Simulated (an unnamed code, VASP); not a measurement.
## Cross-check of InSe between VASP and the unnamed code

One calculation is typed for both programs; each brings its own data sets and cutoff. How far apart do they land?

Main program and level: unnamed code; plane waves, with VASP 6.6.1 beside it; single point at PBEsol.

## 1. The structure

It takes space group R3m (No. 160, trigonal). Conventional cell: a = 4.000 Å, b = 4.000 Å, c = 24.950 Å, α = 90.00°, β = 90.00°, γ = 120.00°. In has 3 Se at 2.64 Å and 1 In at 2.80 Å nearest. Nearest to Se lie 3 In at 2.64 Å. Nearest to Se lie 3 In at 2.64 Å. Farther neighbours and most contacts between anions are not listed.

## 2. VASP: single point, PBEsol

With cell and atoms fixed, the geometry can't cause a difference; cores, projectors, grids and the points listed under the comparison can.

Lines of VASP's logs that name or quote its potential files are left out.

The input, INCAR:

```
SYSTEM = InSe
PREC = Accurate
ENCUT = 400
EDIFF = 1E-05
NELM = 100
ISMEAR = 0
SIGMA = 0.05
LREAL = .FALSE.
ALGO = Normal
GGA = PS
NBANDS = 25
LORBIT = 11
LWAVE = .FALSE.
LCHARG = .FALSE.
KPAR = 8
```

The input, POSCAR:

```
InSe
1.0
    2.0000000000      1.1547005384      8.3166666667
   -2.0000000000      1.1547005384      8.3166666667
    0.0000000000     -2.3094010768      8.3166666667
In Se
2 2
Direct
    0.8878000000      0.8878000000      0.8878000000
    0.0000000000      0.0000000000      0.0000000000
    0.1700000000      0.1700000000      0.1700000000
    0.3845000000      0.3845000000      0.3845000000
```

The input, KPOINTS:

```
Automatic mesh
0
Gamma
6 6 6
0 0 0
```

The projector-augmented-wave data sets are In_d and Se (PBE family, release 64).

Run with:

```sh
mpirun -np 8 vasp_std
```

Numbers of over 12 decimals in the logs are rounded to 6 here.

Log:

```text
[banner, memory and clock lines left out]
running    8 mpi-ranks, on    1 nodes
 distrk:  each k-point on    1 cores,    8 groups
 distr:  one band on    1 cores,    1 groups

 POSCAR found type information on POSCAR InSe
 POSCAR found :  2 types and       4 ions
|                                                                             |
|           W    W    AA    RRRRR   N    N  II  N    N   GGGG   !!!           |
|           W    W   A  A   R    R  NN   N  II  NN   N  G    G  !!!           |
|           W    W  A    A  R    R  N N  N  II  N N  N  G       !!!           |
|           W WW W  AAAAAA  RRRRR   N  N N  II  N  N N  G  GGG   !            |
|           WW  WW  A    A  R   R   N   NN  II  N   NN  G    G                |
|           W    W  A    A  R    R  N    N  II  N    N   GGGG   !!!           |
|                                                                             |
|     For optimal performance we recommend to set                             |
|       NCORE = 2 up to number-of-cores-per-socket                            |
|     NCORE specifies how many cores store one orbital (NPAR=cpu/NCORE).      |
|     This setting can greatly improve the performance of VASP for DFT.       |
|     The default, NCORE=1 might be grossly inefficient on modern             |
|     multi-core architectures or massively parallel machines. Do your        |
|     Unfortunately you need to use the default for GW and RPA                |
|     calculations (for HF NCORE is supported but not extensively tested      |
|     yet).                                                                   |
|                                                                             |

|                                                                             |
|               ----> ADVICE to this user running VASP <----                  |
|                                                                             |
|     You enforced a specific xc type in the INCAR file but a different       |
|     [... a line on the potential file left out ...]
|     I HOPE YOU KNOW WHAT YOU ARE DOING!                                     |
|                                                                             |

 LDA part: xc-table for (Slater+PW92), standard interpolation
 POSCAR, INCAR and KPOINTS ok, starting setup
 FFT: planning ... GRIDC
 FFT: planning ... GRID_SOFT
 FFT: planning ... GRID
 WAVECAR not read
 entering main loop
       N       E                     dE             d eps       ncg     rms          rms(c)
DAV:   1     0.306189893595E+03    0.30619E+03   -0.15157E+04  1600   0.140E+03
DAV:   2     0.174192801255E+02   -0.28877E+03   -0.28274E+03  1667   0.362E+02
DAV:   3    -0.147921406491E+02   -0.32211E+02   -0.31740E+02  2030   0.139E+02
DAV:   4    -0.159930405996E+02   -0.12009E+01   -0.11987E+01  1847   0.294E+01
DAV:   5    -0.160490094255E+02   -0.55969E-01   -0.55962E-01  2604   0.567E+00    0.655E+00
DAV:   6    -0.156177863893E+02    0.43122E+00   -0.93409E-01  2168   0.167E+01    0.395E+00
DAV:   7    -0.155869029129E+02    0.30883E-01   -0.34441E-01  2278   0.471E+00    0.112E+00
DAV:   8    -0.155832754378E+02    0.36275E-02   -0.30851E-02  2418   0.203E+00    0.569E-01
DAV:   9    -0.155833150473E+02   -0.39609E-04   -0.47635E-03  1904   0.505E-01    0.142E-01
DAV:  10    -0.155833304863E+02   -0.15439E-04   -0.31288E-04  2198   0.140E-01    0.698E-02
DAV:  11    -0.155833878519E+02   -0.57366E-04   -0.12203E-04  1844   0.110E-01    0.208E-02
DAV:  12    -0.155833828460E+02    0.50059E-05   -0.12383E-05  1108   0.523E-02
   1 F= -.15583383E+02 E0= -.15583383E+02  d E =-.109034E-06
```

Hardware: 8 MPI ranks of Intel Xeon Platinum 8488C (Sapphire Rapids), shared host.

Parts of OUTCAR (step 2):

```text
ion  position               nearest neighbor table
   1  0.888  0.888  0.888-   3 2.64   3 2.64   3 2.64   2 2.80
   2  0.000  0.000  0.000-   4 2.64   4 2.64   4 2.64   1 2.80
   3  0.170  0.170  0.170-   1 2.64   1 2.64   1 2.64
   4  0.385  0.385  0.385-   2 2.64   2 2.64   2 2.64

  LATTYP: Found a trigonal (rhomboedric) cell.
 ALAT       =     8.6313543421
 COS(alpha) =     0.8926178500

 Subroutine GETGRP returns: Found  6 space group operations
 (whereof  6 operations were pure point group operations)

The static configuration has the point symmetry C_3v.

 Found     32 irreducible k-points:

   k-points           NKPTS =     32   k-points in BZ     NKDIM =     32   number of bands    NBANDS=     25

   dimension x,y,z NGX =    56 NGY =   56 NGZ =   56
   dimension x,y,z NGXF=   112 NGYF=  112 NGZF=  112

   ENCUT  =  400.0 eV  29.40 Ry    5.42 a.u.  14.08 14.08 14.08*2*pi/ulx,y,z

   NELECT =      38.0000    total number of electrons

 k-points in reciprocal lattice and weights: Automatic mesh
   0.00000000  0.00000000  0.00000000       0.005
   0.16666667  0.00000000 -0.00000000       0.028
   0.33333333  0.00000000  0.00000000       0.028
   0.50000000  0.00000000  0.00000000       0.014
   0.16666667  0.16666667 -0.00000000       0.028
   0.33333333  0.16666667  0.00000000       0.056
   0.50000000  0.16666667  0.00000000       0.056
  -0.33333333  0.16666667  0.00000000       0.056
  -0.16666667  0.16666667  0.00000000       0.028
[...]
-0.33333333  0.50000000  0.33333333       0.028
   0.50000000  0.50000000  0.50000000       0.005

 average (electrostatic) potential at core
       1 -96.8793       2 -96.8805       3 -53.9173       4 -53.9177

 E-fermi :   4.2961

 k-point     1 :       0.0000    0.0000    0.0000
  band No.  band energies     occupation
    ...
     15       2.5018      2.00000
     16       2.7854      2.00000
     17       2.7854      2.00000
     18       2.9183      2.00000
     19       2.9183      2.00000
     20       5.8348      0.00000
     21       6.1233      0.00000
     22       8.4485      0.00000
     23       8.4485      0.00000
     24       9.1799      0.00000
    ...

 k-point     2 :       0.1667    0.0000   -0.0000
  band No.  band energies     occupation
    ...
     15       1.3347      2.00000
     16       2.3010      2.00000
     17       2.4556      2.00000
     18       2.6394      2.00000
     19       3.0361      2.00000
     20       6.2250      0.00000
     21       6.7782      0.00000
     22       7.7708      0.00000
     23       8.5663      0.00000
     24       8.6836      0.00000
    ...

 k-point     3 :       0.3333    0.0000    0.0000
  band No.  band energies     occupation
    ...
     15       0.1886      2.00000
     16       1.9446      2.00000
     17       2.0308      2.00000
     18       2.1257      2.00000
     19       2.8850      2.00000
     20       5.5356      0.00000
     21       6.1129      0.00000
     22       7.7793      0.00000
     23       8.2945      0.00000
     24       8.8729      0.00000
    ...

  Total        0.3863789      0.3863789     -0.0593653      0.0000000      0.0000000      0.0000000
  in kB        5.3718529      5.3718529     -0.8253595      0.0000000      0.0000000      0.0000000
  external PRESSURE =       3.3061155 kB  Pullay stress =       0.0000000 kB

  energy-cutoff  :      400.00
  volume of cell :      115.24
      direct lattice vectors                 reciprocal lattice vectors
     2.000000000  1.154700538  8.316666667     0.250000000  0.144337567  0.040080160
    -2.000000000  1.154700538  8.316666667    -0.250000000  0.144337567  0.040080160
     0.000000000 -2.309401077  8.316666667     0.000000000 -0.288675135  0.040080160

 POSITION                                       TOTAL-FORCE (eV/Angst)
 -----------------------------------------------------------------------------------
      0.00000      0.00000     22.15061         0.000000      0.000000      0.173260
      0.00000      0.00000      0.00000         0.000000     -0.000000     -0.173926
      0.00000      0.00000      4.24150         0.000000      0.000000     -0.026418
      0.00000      0.00000      9.59328         0.000000      0.000000      0.027084
 -----------------------------------------------------------------------------------
    total drift:                                0.000000      0.000000      0.000084

  FREE ENERGIE OF THE ION-ELECTRON SYSTEM (eV)
  ---------------------------------------------------
  free  energy   TOTEN  =       -15.5833828460 eV

  energy  without entropy=      -15.5833827370  energy(sigma->0) =      -15.58338279

 total charge
# of ion       s       p       d       tot
------------------------------------------
    1        0.858   0.676   9.885  11.419
    2        0.858   0.675   9.885  11.418
    3        1.475   2.326   0.024   3.825
    4        1.476   2.325   0.024   3.825
--------------------------------------------------
tot          4.667   6.002  19.819  30.488

[... 3 further parts left out ...]
```

The run ends at a pressure of 0.33 GPa, with forces up to 0.17 eV/Å.

## 3. The unnamed code: single point, PBEsol

The unnamed code runs on its default PAW (the set named soft_2) files.

The same cell, functional, mesh and smearing now go to the unnamed code, which takes its cutoff from its data sets.

The input, input.yaml:

```yaml
crystal:
  lattice:
    - [2.0, 1.1547005384, 8.3166666667]
    - [-2.0, 1.1547005384, 8.3166666667]
    - [0.0, -2.3094010768, 8.3166666667]
  atoms:
    - { symbol: In, position: [0.8878, 0.8878, 0.8878] }
    - { symbol: In, position: [0.0, 0.0, 0.0] }
    - { symbol: Se, position: [0.17, 0.17, 0.17] }
    - { symbol: Se, position: [0.3845, 0.3845, 0.3845] }
hamiltonian:
  xc: pbesol
  pseudopotentials: { kind: paw }
kpoints:
  mp_grid: { grid: [6, 6, 6] }
scf:
  occupations: { method: gaussian, width: 0.05 }
  n_extra_bands: 5
output:
  forces: true
  stress: true
  eigenvalues: true
```

Run with:

```sh
dft run input.yaml --threads 2 --pin off --max-ram 4608MiB --backend cpu --events-out ev --progress --plain --runs-dir out
```

Log:

```text
basis.fft_grid_basis auto: the FFT boxes are laid along the combinations [[1, 0, -1], [0, 1, -1], [0, 0, 1]] of the cell's own vectors, 4.000, 4.000 and 8.631 Å long. The dense box has 27×27×60 points. Along the cell's own vectors, as sized, it would have 60×60×60, 4.94 times as many. Of the 6 symmetry operations that the crystal satisfies within crystal.symmetry.tolerance (time reversal apart; of a slab, those that  [...]
scf.n_extra_bands = 5 over 29 filled bands (N_el = 58.0): the run solves 34 bands
Engine: dft, aarch64-unknown-linux-gnu
Pseudopotentials: kind: paw
Pseudopotential: In, paw, valence charge 13, recommended cutoff 420 eV (normal), In.paw
Pseudopotential: Se, paw, valence charge 16, recommended cutoff 420 eV (normal), Se.paw
Functional definition: PBEsol
  exchange = pbesol_x
  correlation = pbesol_c
Crystal: 4 atoms, lattice volume = 115.239 Å³
Basis set: ecut = 420 eV, 2283 PW (Γ), FFT grids on a1−a3, a2−a3, a3, exchange–correlation on 54×54×120 points (8 copies of the dense FFT grid, shifted against one another)
Bands: 34, of which v1, the nominal top of the filled ones, is band 29 counted from 1 (28 counted from 0)
Symmetry: 6 space group operations
Space group: R3m (ITA 160), of the structure as read, at distance tolerance 4.9e-5 Å
k-points: 32 of 216 (time reversal used)
Non-local potential: In, projectors of the file, l = 0: 2, l = 1: 2, l = 2: 2, l = 3: 2
Non-local potential: Se, projectors of the file, l = 0: 2, l = 1: 2, l = 2: 3, l = 3: 1
PAW form: soft (Blöchl's): semilocal exchange-correlation on the pseudo side does not see the compensation charge
PAW frozen core: In, regenerated for the run's functional, and the local potential with it (the file was generated under x = pbe(κ = 0.804, μ = 0.219515), c = pbe(β = 0.066725))
PAW frozen core: Se, regenerated for the run's functional, and the local potential with it (the file was generated under x = pbe(κ = 0.804, μ = 0.219515), c = pbe(β = 0.066725))
PAW one-centre angular grid: In, 590 points (default); XC on 64 Gauss nodes
PAW one-centre angular grid: Se, 590 points (default); XC on 64 Gauss nodes
Initial density: superposition of atomic densities (neutral atoms: chi_scale 0, normalization atom), corrected by the library's trained network
Initial wavefunctions: pseudopotential atomic-orbital guess
Functional: x = pbesol(κ = 0.804, μ = 0.123457), c = pbesol(β = 0.046)
SCF iter   1: F=—  HF=-21901.160710 eV  |F-HF|=—  |Δ(HF+E_count)|=         —  Δρ=4.20e-3  dr2=4.32e-2  ethr=1.77e-3  ⟨swp⟩=6.4  Hψ=4642  notcnv=0
preconditioner: auto → Resta (q_TF=auto, 2.433 Å⁻¹)  ε∞=3.5  [insulator: Δε(μ)=0.283 eV  Ē_g=13.430 eV  σ=0.050 eV  W_gap=1.00  n_scr=30 (ndim 8)  ℏωp=21.3 eV  f_vac=0.077  D(μ)=0.00/eV (n_scr^D=0)  ε∞_Penn≈3.5]
SCF iter   2: F=—  HF=-21901.150211 eV  |F-HF|=—  |Δ(HF+E_count)|=   1.05e-2  Δρ=1.47e-3  dr2=2.67e-3  ethr=7.45e-5  ⟨swp⟩=2.3  Hψ=1563  notcnv=0  defer=31
SCF iter   3: F=—  HF=-21901.149867 eV  |F-HF|=—  |Δ(HF+E_count)|=   3.44e-4  Δρ=6.14e-4  dr2=5.40e-4  ethr=4.61e-6  ⟨swp⟩=2.0  Hψ=1494  notcnv=0  defer=31
SCF iter   4: F=—  HF=-21901.149934 eV  |F-HF|=—  |Δ(HF+E_count)|=   6.72e-5  Δρ=1.85e-4  dr2=5.06e-5  ethr=9.30e-7  ⟨swp⟩=2.0  Hψ=1290  notcnv=0  defer=31
SCF iter   5: F=—  HF=-21901.149962 eV  |F-HF|=—  |Δ(HF+E_count)|=   2.80e-5  Δρ=4.23e-5  dr2=2.42e-6  ethr=8.72e-8  ⟨swp⟩=2.0  Hψ=1330  notcnv=0  defer=31
SCF iter   6: F=—  HF=-21901.149965 eV  |F-HF|=—  |Δ(HF+E_count)|=   2.93e-6  Δρ=9.59e-6  dr2=1.41e-7  ethr=4.17e-9  ⟨swp⟩=2.3  Hψ=1637  notcnv=0  defer=31
SCF iter   7: F=-21901.149965 eV  HF=-21901.149965 eV  |F-HF|=6.13e-9  |Δ(HF+E_count)|=   1.69e-7  Δρ=3.16e-6  dr2=1.37e-8  ethr=1.72e-10  ⟨swp⟩=8.7  Hψ=4494  notcnv=0
SCF 1 converged in 7 iterations: F = -21901.149965 eV  dr2 = 1.37e-8
  greatest PAW one-centre occupation: 1.000 electrons in one spin orbital (limit 2), on the Se atom at site 2 (counted from 0), in its partial waves of l = 2
SCF converged after 7 iterations
Free energy (F): -21901.149965 eV
Harris-Foulkes:  -21901.149965 eV  (|F-HF|=6.13e-9)
Internal energy: -21901.149965 eV  (E = F + TS)
E sigma→0 (E₀):  -21901.149965 eV
Entropy (-TS):   -0.000000 eV (-0.000 meV/atom)
Fermi energy:    7.520357 eV
--- Per-component energies (eV) ---
  E_band       = -910.479931
  E_kinetic    = 723.403835
  E_local      = -7846.282016  (includes V_loc(G=0)·N_el)
  E_nonlocal   = -448.434340
  E_hartree    = 3613.271234
  E_xc         = -633.063288
  E_vxc        = -395.216622  (∫ρ·V_xc dr)
  E_paw        = -11904.095636  (= ΣΔE_a)
  E_vpaw       = -170.495750  (= ΣTr[D̂ρ^β])
  E_aug_tail   = -0.001159  (compensation charges beyond the density's cutoff)
  E_ewald      = -5408.437302
  E_core_change = 2.488706  (= ΣΔE_core)
  E_smearing   = -0.000000  (= −TS)
  E_closure    = 0.000000  (closes the sum)
  Σ components = -21901.149965   (vs F -21901.149965, Δ=0.00e0)
--- Forces (eV/Å), atoms counted from 1 ---
  atom   1  In    -0.00000000    -0.00000000     0.15263638
  atom   2  In    -0.00000000    -0.00000000    -0.15296343
  atom   3  Se     0.00000000     0.00000000    -0.00675054
  atom   4  Se     0.00000000     0.00000000     0.00707319
  max |Σ_I F_I| component: 4.40e-6 eV/Å
--- Stress (GPa, compression-positive) ---
        0.460074       0.000000       0.000000
        0.000000       0.460074       0.000000
        0.000000      -0.000000      -0.135644
  P = ⅓ Tr σ = 0.2615 GPa (2.615 kbar)
--- Band table (eV; the first three rows and the last of 32) ---
  k-point 0: bands = [... 25 lower, 6.0104, 6.0104, 6.1436, 6.1436, 9.0701, 9.3542, 11.6786, 11.6786, ... 1 higher]
  k-point 1: bands = [... 25 lower, 5.5255, 5.6814, 5.8655, 6.2576, 9.4550, 10.0079, 10.9987, 11.7987, ... 1 higher]
  k-point 2: bands = [... 25 lower, 5.1712, 5.2522, 5.3528, 6.1047, 8.7644, 9.3417, 11.0102, 11.5251, ... 1 higher]
  k-point 31: bands = [... 25 lower, 5.9406, 6.2217, 6.2217, 7.3728, 7.6679, 9.4317, 11.5792, 11.5792, ... 1 higher]
```

Elapsed: 9.3 s, on 2 threads of Arm Neoverse N1, shared host; peak memory 0.39 GiB; 18 s of CPU time.

The run ends at a pressure of 0.26 GPa, with forces up to 0.15 eV/Å.

## 4. Side by side

Known differences besides the potentials themselves: the data sets hold 58 valence electrons in the unnamed code (default PAW (the set named soft_2) files) and 38 in VASP; the cutoff is 420 eV in the unnamed code and 400 eV in VASP; the unnamed code makes its cores anew for this functional, VASP keeps those of its PBE data sets; VASP leaves aspherical gradient terms in its spheres out (LASPH is not set), the unnamed code keeps them. Total energies have different zeros and are not compared.

The two programs side by side:

```tsv
quantity	unnamed code	VASP	difference
pressure (GPa)	0.26	0.33	-0.07
gap on the k mesh (eV)	0.295	0.279	+0.016
```

Forces (eV/Å; atoms numbered as in POSCAR):

```tsv
atom	unnamed code x, y, z	VASP x, y, z
In1	0.000, 0.000, 0.153	0.000, 0.000, 0.173
In2	0.000, 0.000, -0.153	0.000, 0.000, -0.174
Se3	0.000, 0.000, -0.007	0.000, 0.000, -0.026
Se4	0.000, 0.000, 0.007	0.000, 0.000, 0.027
```

The forces differ by 12 meV/Å r.m.s., which is 16.4 % of the r.m.s. force of 0.07 eV/Å (both taken over all components). A gap on the mesh is an upper bound, since the band edges may lie between its points. The unnamed code's pressure holds a Pulay correction of 0.03 GPa; VASP's holds none.

## 5. Outcome

```
r.m.s. force difference (single point, PBEsol) : 12 meV/Å
```

What this shows: The r.m.s. force difference is 12 meV/Å (single point, PBEsol), at about the 12 meV/Å picked in this series as the mark of a large difference. Such differences can come from data sets, numerical settings and the points named under the comparisons, not from the functional's error against experiment.

[Lines on the potential files, build, host, timing and source positions are cut from VASP's logs without a mark.]

[Logs are printed without paths, hosts, clocks, repeated set-up lines and the standing remarks that a program may print on its own settings, such as how far it seeks lower states.]

[Hosts, paths, dates, database ids (printed as entryN), source tags and the programs' standing remarks are cut or masked in the printed files.]
